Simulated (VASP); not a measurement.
# LiCl (Fm-3m) in VASP: a series of runs

LiCl is run at these levels: PBEsol+D3(BJ); tasks: single point, relaxation of cell and atoms.

All numbers are computed with VASP 6.6.1; they aren't measurements. Logs are shortened: lines on timing, memory, paths and dates and some standing lists are left out, and cuts for length are marked.

### Step 1. The cell of the first run

It takes space group Fm-3m (No. 225, cubic). Conventional cell: a = 4.974 Å, b = 4.974 Å, c = 4.974 Å, α = 90.00°, β = 90.00°, γ = 90.00°. Within 3.3 Å of Li (site symmetry m-3m) lie 6 Cl at 2.49 Å. Within 3.3 Å of Cl (site symmetry m-3m) lie 6 Li at 2.49 Å.

### Step 2. Single point, PBEsol+D3(BJ)

INCAR reads:

```
SYSTEM = LiCl
ALGO = Normal
EDIFF = 1E-7
ENCUT = 520
GGA = PS
ISIF = 2
ISMEAR = 0
IVDW = 12
LASPH = .TRUE.
LCHARG = .TRUE.
LELF = .TRUE.
LREAL = .FALSE.
LVHAR = .TRUE.
LWAVE = .FALSE.
NBANDS = 12
NELM = 60
PREC = Accurate
SIGMA = 0.02
```

KPOINTS reads:

```
k-points
0
G
  6 6 6
  0 0 0
```

POSCAR reads:

```
LiCl
1.0
    0.0000000000      2.4871008888      2.4871008888
    2.4871008888      0.0000000000      2.4871008888
    2.4871008888      2.4871008888      0.0000000000
Li Cl
1 1
Direct
    0.0000000000      0.0000000000      0.0000000000
    0.5000000000      0.5000000000      0.5000000000
```

Potentials or basis: VASP PAW PBE potentials, release 64 (Li_sv, Cl).

Launch:

```bash
cat potpaw_PBE.64/Li_sv/POTCAR potpaw_PBE.64/Cl/POTCAR > POTCAR
mpirun -np 1 vasp_std > vasp.out
```

OUTCAR:

```text
SYSTEM = LiCl
   EDIFF = 1E-7
   ENCUT = 520
   GGA = PS
   ISIF = 2
   ISMEAR = 0
   IVDW = 12
   LASPH = .TRUE.
   LREAL = .FALSE.
   NELM = 60
   PREC = Accurate
 IVDW          = 12

 ion  position               nearest neighbor table
   1  0.000  0.000  0.000-   2 2.49   2 2.49   2 2.49   2 2.49   2 2.49   2 2.49
   2  0.500  0.500  0.500-   1 2.49   1 2.49   1 2.49   1 2.49   1 2.49   1 2.49

  LATTYP: Found a face centered cubic cell.
 ALAT       =     4.9742017776

  Lattice vectors:

 A1 = (   0.0000000000,   2.4871008888,   2.4871008888)
 A2 = (   2.4871008888,   0.0000000000,   2.4871008888)
 A3 = (   2.4871008888,   2.4871008888,   0.0000000000)

Analysis of symmetry for initial positions (statically):
=====================================================================
 Subroutine PRICEL returns:
 Original cell was already a primitive cell.

 Routine SETGRP: Setting up the symmetry group for a
 face centered cubic supercell.

 Subroutine GETGRP returns: Found 48 space group operations
[... 9 lines left out ...]

 Routine SETGRP: Setting up the symmetry group for a
 face centered cubic supercell.

 Subroutine GETGRP returns: Found 48 space group operations
[... 11 lines left out ...]
                                     Primitive cell

  volume of cell :      30.7688

  direct lattice vectors                    reciprocal lattice vectors
     0.000000000  2.487100889  2.487100889    -0.201037281  0.201037281  0.201037281
     2.487100889  0.000000000  2.487100889     0.201037281 -0.201037281  0.201037281
     2.487100889  2.487100889  0.000000000     0.201037281  0.201037281 -0.201037281

  length of vectors
     3.517291808  3.517291808  3.517291808     0.348206785  0.348206785  0.348206785

  position of ions in fractional coordinates (direct lattice)
     0.000000000  0.000000000  0.000000000
     0.500000000  0.500000000  0.500000000

  ion indices of the primitive-cell ions
   primitive index   ion index
                 1           1
                 2           2

----------------------------------------------------------------------------------------

 KPOINTS: k-points

Automatic generation of k-mesh.
 Grid dimensions read from file:
 generate k-points for:    6    6    6

 Generating k-lattice:

  Cartesian coordinates                     Fractional coordinates (reciprocal lattice)
    -0.033506213  0.033506213  0.033506213     0.166666667  0.000000000  0.000000000
     0.033506213 -0.033506213  0.033506213     0.000000000  0.166666667  0.000000000
     0.033506213  0.033506213 -0.033506213     0.000000000  0.000000000  0.166666667

  Length of vectors
     0.058034464  0.058034464  0.058034464

  Shift w.r.t. Gamma in fractional coordinates (k-lattice)
     0.000000000  0.000000000  0.000000000

 Subroutine IBZKPT returns following result:
 ===========================================

 Found     16 irreducible k-points:

 Following reciprocal coordinates:
            Coordinates               Weight
  0.000000  0.000000  0.000000      1.000000
  0.166667  0.000000  0.000000      8.000000
  0.333333  0.000000  0.000000      8.000000
  0.500000  0.000000  0.000000      4.000000
  0.166667  0.166667  0.000000      6.000000
  0.333333  0.166667  0.000000     24.000000
[... 8 lines left out ...]
 -0.333333  0.333333  0.166667     24.000000
 -0.333333  0.500000  0.166667     12.000000
   k-points           NKPTS =     16   k-points in BZ     NKDIM =     16   number of bands    NBANDS=     12
   number of dos      NEDOS =    301   number of ions     NIONS =      2
   total plane-waves  NPLWV =  21952
   dimension x,y,z NGX =    28 NGY =   28 NGZ =   28
   dimension x,y,z NGXF=    56 NGYF=   56 NGZF=   56
   ions per type =               1   1
   NGX,Y,Z   is equivalent  to a cutoff of  13.23, 13.23, 13.23 a.u.
   NGXF,Y,Z  is equivalent  to a cutoff of  26.47, 26.47, 26.47 a.u.
 SYSTEM =  LiCl
   PREC   = accura    normal or accurate (medium, high low for compatibility)
   ISTART =      0    job   : 0-new  1-cont  2-samecut
   ICHARG =      2    charge: 1-file 2-atom 10-const
   ISPIN  =      1    spin polarized calculation?
   LNONCOLLINEAR =      F non collinear calculations
   LSORBIT =      F    spin-orbit coupling
   LASPH  =      T    aspherical Exc in radial PAW
   ENCUT  =  520.0 eV  38.22 Ry    6.18 a.u.   6.54  6.54  6.54*2*pi/ulx,y,z
   NELM   =     60;   NELMIN=  2; NELMDL= -5     # of ELM steps
   EDIFF  = 0.1E-06   stopping-criterion for ELM
   LREAL  =      F    real-space projection
   EDIFFG = 0.1E-05   stopping-criterion for IOM
   NSW    =      0    number of steps for IOM
   IBRION =     -1    ionic relax: 0-MD 1-quasi-New 2-CG
   NFREE  =      0    steps in history (QN), initial steepest desc. (CG)
   ISIF   =      2    stress and relaxation
   ISYM   =      2    0-nonsym 1-usesym 2-fastsym
   POTIM  = 0.5000    time-step for ionic-motion
   TEBEG  =    0.0;   TEEND  =   0.0 temperature during run
   PSTRESS=    0.0 pullay stress
   NELECT =      10.0000    total number of electrons
   NUPDOWN=      -1.0000    fix difference up-down
   EMIN   =  10.00;   EMAX   =-10.00  energy-range for DOS
   EFERMI =   0.00;   METHOD = LEGACY
   ISMEAR =     0;   SIGMA  =   0.02  broadening in eV -4-tet -1-fermi 0-gaus
   EFERMI_NEDOS =   21; number of points for ismear=-14 and -15
   IALGO  =     38    algorithm
   IMIX   =      4    mixing-type and parameters
     AMIX     =   0.40;   BMIX     =  1.00
     AMIX_MAG =   1.60;   BMIX_MAG =  1.00
  volume/ion in A,a.u.               =      15.38       103.82
  Fermi-wavevector in a.u.,A,eV,Ry     =   1.125567  2.127014 17.237242  1.266902
  Thomas-Fermi vector in A             =   2.262245
   LORBIT       =      0    0 simple, 1 ext, 2 COOP (PROOUT), +10 PAW based schemes
   GGA     = PS    functional components
   LHFCALC =     F    Hartree Fock is set to
   AEXX    =    0.0000 exact exchange contribution
   IVDW    =    12    specifies the selected vdW correction
   LEPSILON=     F    determine dielectric tensor
   LRPA    =     F    only Hartree local field effects (RPA)
 non-spin polarized calculation
 Gauss-broadening in eV      SIGMA  =   0.02
  energy-cutoff  :      520.00
  volume of cell :       30.77
 maximum number of plane-waves:       869
 NGX is ok and might be reduce to    28
   NGX = 13   NGY = 13   NGZ = 13

 number of electron      10.0000000 magnetization

 number of electron       9.9999991 magnetization

 Free energy of the ion-electron system (eV)
  ---------------------------------------------------
  ext. energy  EPLUGINS =         0.00000000
  ---------------------------------------------------
  free energy    TOTEN  =        -7.62759753 eV

  energy without entropy =       -7.62759753  energy(sigma->0) =       -7.62759753

 E-fermi :   1.3810     XC(G=0):  -9.3174

 val. band max:        1.2696318586   @ k =   0.0000   0.0000   0.0000
 cond. band min:       7.9162421811   @ k =   0.5000   0.0000   0.0000
 fundamental gap:      6.6466103226
 Fermi energy:         1.3809992493

 k-point     1 :       0.0000    0.0000    0.0000
  band No.  band energies     occupation
      1     -41.4125      2.00000
      2     -12.4765      2.00000
      3       1.2696      2.00000
      4       1.2696      2.00000
      5       1.2696      2.00000
      6       7.9656      0.00000
      7      13.1463      0.00000
      8      13.1463      0.00000
      9      13.1463      0.00000
     10      16.1009      0.00000
     11      16.1011      0.00000
     12      16.2179      0.00000

 k-point     2 :       0.1667    0.0000    0.0000
  band No.  band energies     occupation
      1     -41.4110      2.00000
      2     -12.3160      2.00000
      3       0.2719      2.00000
      4       1.1860      2.00000
      5       1.1860      2.00000
      6       8.6199      0.00000
      7      12.2062      0.00000
      8      12.8016      0.00000
      9      12.8016      0.00000
     10      14.5563      0.00000
     11      14.5563      0.00000
     12      16.8622      0.00000

 k-point     3 :       0.3333    0.0000    0.0000
  band No.  band energies     occupation
      1     -41.4085      2.00000
      2     -11.9605      2.00000
      3      -1.3087      2.00000
      4       1.0337      2.00000
      5       1.0337      2.00000
      6       8.3171      0.00000
      7      11.2650      0.00000
      8      11.2650      0.00000
      9      13.5186      0.00000
     10      16.5743      0.00000
     11      16.5743      0.00000
     12      17.7390      0.00000
[... 166 lines left out ...]
 k-point    15 :      -0.3333    0.3333    0.1667
  band No.  band energies     occupation
      1     -41.4062      2.00000
      2     -11.5323      2.00000
      3      -1.5169      2.00000
      4      -0.7992      2.00000
      5       0.3343      2.00000
      6      10.2263      0.00000
      7      10.7168      0.00000
      8      12.3977      0.00000
      9      12.7593      0.00000
     10      16.8212      0.00000
     11      17.8534      0.00000
     12      20.2717      0.00000

 k-point    16 :      -0.3333    0.5000    0.1667
  band No.  band energies     occupation
      1     -41.4059      2.00000
      2     -11.4471      2.00000
      3      -1.7271      2.00000
      4      -0.7070      2.00000
      5       0.0061      2.00000
      6      10.1448      0.00000
      7      10.5615      0.00000
      8      12.8828      0.00000
      9      13.0757      0.00000
     10      16.7678      0.00000
     11      19.0212      0.00000
     12      20.4223      0.00000

------------------------ aborting loop because EDIFF is reached ----------------------------------------

 Edisp (eV)   -0.39806

 E8    (eV) :    -0.2359

  FORCE on cell =-STRESS in cart. coord.  units (eV):
  Direction    XX          YY          ZZ          XY          YZ          ZX
  --------------------------------------------------------------------------------------
  -------------------------------------------------------------------------------------
  Total      -0.01256    -0.01256    -0.01256     0.00000     0.00000    -0.00000
  in kB      -0.65412    -0.65412    -0.65412     0.00000     0.00000    -0.00000
  external pressure =       -0.65 kB  Pullay stress =        0.00 kB

 VOLUME and BASIS-vectors are now :
 -----------------------------------------------------------------------------
  energy-cutoff  :      520.00
  volume of cell :       30.77
      direct lattice vectors                 reciprocal lattice vectors
     0.000000000  2.487100889  2.487100889    -0.201037281  0.201037281  0.201037281
     2.487100889  0.000000000  2.487100889     0.201037281 -0.201037281  0.201037281
     2.487100889  2.487100889  0.000000000     0.201037281  0.201037281 -0.201037281

 POSITION                                       TOTAL-FORCE (eV/Angst)
 -----------------------------------------------------------------------------------
      0.00000      0.00000      0.00000        -0.000000      0.000000      0.000000
      2.48710      2.48710      2.48710         0.000000     -0.000000     -0.000000
 -----------------------------------------------------------------------------------
    total drift:                                0.000000      0.000000      0.000000

  FREE ENERGIE OF THE ION-ELECTRON SYSTEM (eV)
  ---------------------------------------------------
  free  energy   TOTEN  =        -8.0256617185 eV

  energy  without entropy=       -8.0256617185  energy(sigma->0) =       -8.02566172
```

It took 7.3 s on 1 thread of Intel Xeon Platinum 8488C (Sapphire Rapids), shared host; peak memory 0.15 GiB.

What came out:

```yaml
Free_energy: -8.0257 eV
Band_gap_on_the_k_mesh: 6.65 eV, indirect (least direct gap 6.70 eV)
Dispersion_energy_per_atom: -0.199 eV
```

Levels at points of the mesh, in eV from the valence-band top:
| k point | band 1 | band 2 | band 3 | band 4 | band 5 | band 6 | band 7 | band 8 | band 9 | band 10 |
| --- | --- | --- | --- | --- | --- | --- | --- | --- | --- | --- |
| (0.00, 0.00, 0.00) | -42.68 | -13.75 | 0.00 | 0.00 | 0.00 | 6.70 | 11.88 | 11.88 | 11.88 | 14.83 |
| (0.50, 0.00, 0.00) | -42.68 | -13.03 | -3.27 | -0.31 | -0.31 | 6.65 | 9.41 | 9.41 | 13.80 | 17.33 |
| (0.50, 0.50, 0.00) | -42.68 | -12.71 | -3.41 | -1.31 | -1.31 | 7.93 | 7.97 | 13.08 | 14.70 | 14.70 |

Caveat: the cutoff is under 1.25 times the usual one of these potentials, so pressure, stress and relaxed cells hold a basis-set (Pulay) error; the PAW data sets were made with another functional, which shifts forces and pressure a little. A k mesh can miss the band edges.

### Step 3. Relaxation of cell and atoms, PBEsol+D3(BJ)

This run uses another cell than the first one, of 16.87 Å³/atom, 1.097 times its volume.

INCAR reads:

```
PREC = Accurate
ENCUT = 600
EDIFF = 1E-6
ISMEAR = 0
SIGMA = 0.02
LREAL = F
LASPH = T
NELM = 60
ALGO = Normal
ISIF = 3
LWAVE = F
LCHARG = F
GGA = PS
IVDW = 12
IBRION = 2
NSW = 80
EDIFFG = -0.005
```

KPOINTS reads:

```
Automatic mesh
0
Gamma
  6 6 6
```

POSCAR reads:

```
LiCl
1.0
    0.0000000000      2.5647700000      2.5647700000
    2.5647700000      0.0000000000      2.5647700000
    2.5647700000      2.5647700000      0.0000000000
Li Cl
1 1
Direct
    0.0000000000      0.0000000000      0.0000000000
    0.5000000000      0.5000000000      0.5000000000
```

Potentials or basis: VASP PAW PBE potentials, release 64 (Li_sv, Cl).

Launch:

```bash
cat potpaw_PBE.64/Li_sv/POTCAR potpaw_PBE.64/Cl/POTCAR > POTCAR
mpirun -np 1 vasp_std > vasp.out
```

Wall time 20 s (1 thread of Intel Xeon Platinum 8488C (Sapphire Rapids), shared host); peak memory 0.17 GiB.

The run converged. Its results:

```
Free energy                            : -8.0281 eV
Relaxed volume                         : 15.35 Å³/atom
Relaxed cell                           : a = 3.515 Å, b = 3.515 Å, c = 3.515 Å, α = 60.00°, β = 60.00°, γ = 60.00°
Space group after relaxing (to 0.05 Å) : Fm-3m (No. 225)
Energy gained by relaxing              : 15.7 meV/atom
Ionic steps                            : 4
Pressure after relaxing                : 0.0 GPa
Band gap on the k mesh                 : 6.65 eV, indirect (least direct gap 6.71 eV)
Dispersion energy per atom             : -0.199 eV
```

The path:
| step | energy change (eV) | largest force (eV/Å) | pressure (GPa) | volume (Å³) |
| --- | --- | --- | --- | --- |
| 1 | 0.0000 | 0.0000 | -3.05 | 33.74 |
| 2 | -0.0232 | 0.0000 | -1.70 | 32.20 |
| 3 | -0.0313 | 0.0000 | -0.23 | 30.89 |
| 4 | -0.0314 | 0.0000 | 0.02 | 30.70 |

Final structure:
```
Li Cl
1.0
     0.00000    2.48535    2.48535
     2.48535    0.00000    2.48535
     2.48535    2.48535    0.00000
Li Cl
1 1
Direct
  0.00000 0.00000 0.00000
  0.50000 0.50000 0.50000
```

Levels at points of the mesh, in eV from the valence-band top:
| k point | band 2 | band 3 | band 4 | band 5 | band 6 | band 7 | band 8 | band 9 |
| --- | --- | --- | --- | --- | --- | --- | --- | --- |
| (0.00, 0.00, 0.00) | -13.76 | 0.00 | 0.00 | 0.00 | 6.71 | 11.88 | 11.88 | 11.88 |
| (0.50, 0.00, 0.00) | -13.04 | -3.28 | -0.31 | -0.31 | 6.65 | 9.41 | 9.41 | 13.82 |
| (0.50, 0.50, 0.00) | -12.71 | -3.42 | -1.31 | -1.31 | 7.93 | 7.97 | 13.10 | 14.72 |

Caveat: the cutoff is under 1.25 times the usual one of these potentials, so pressure, stress and relaxed cells hold a basis-set (Pulay) error; the PAW data sets were made with another functional, which shifts forces and pressure a little.
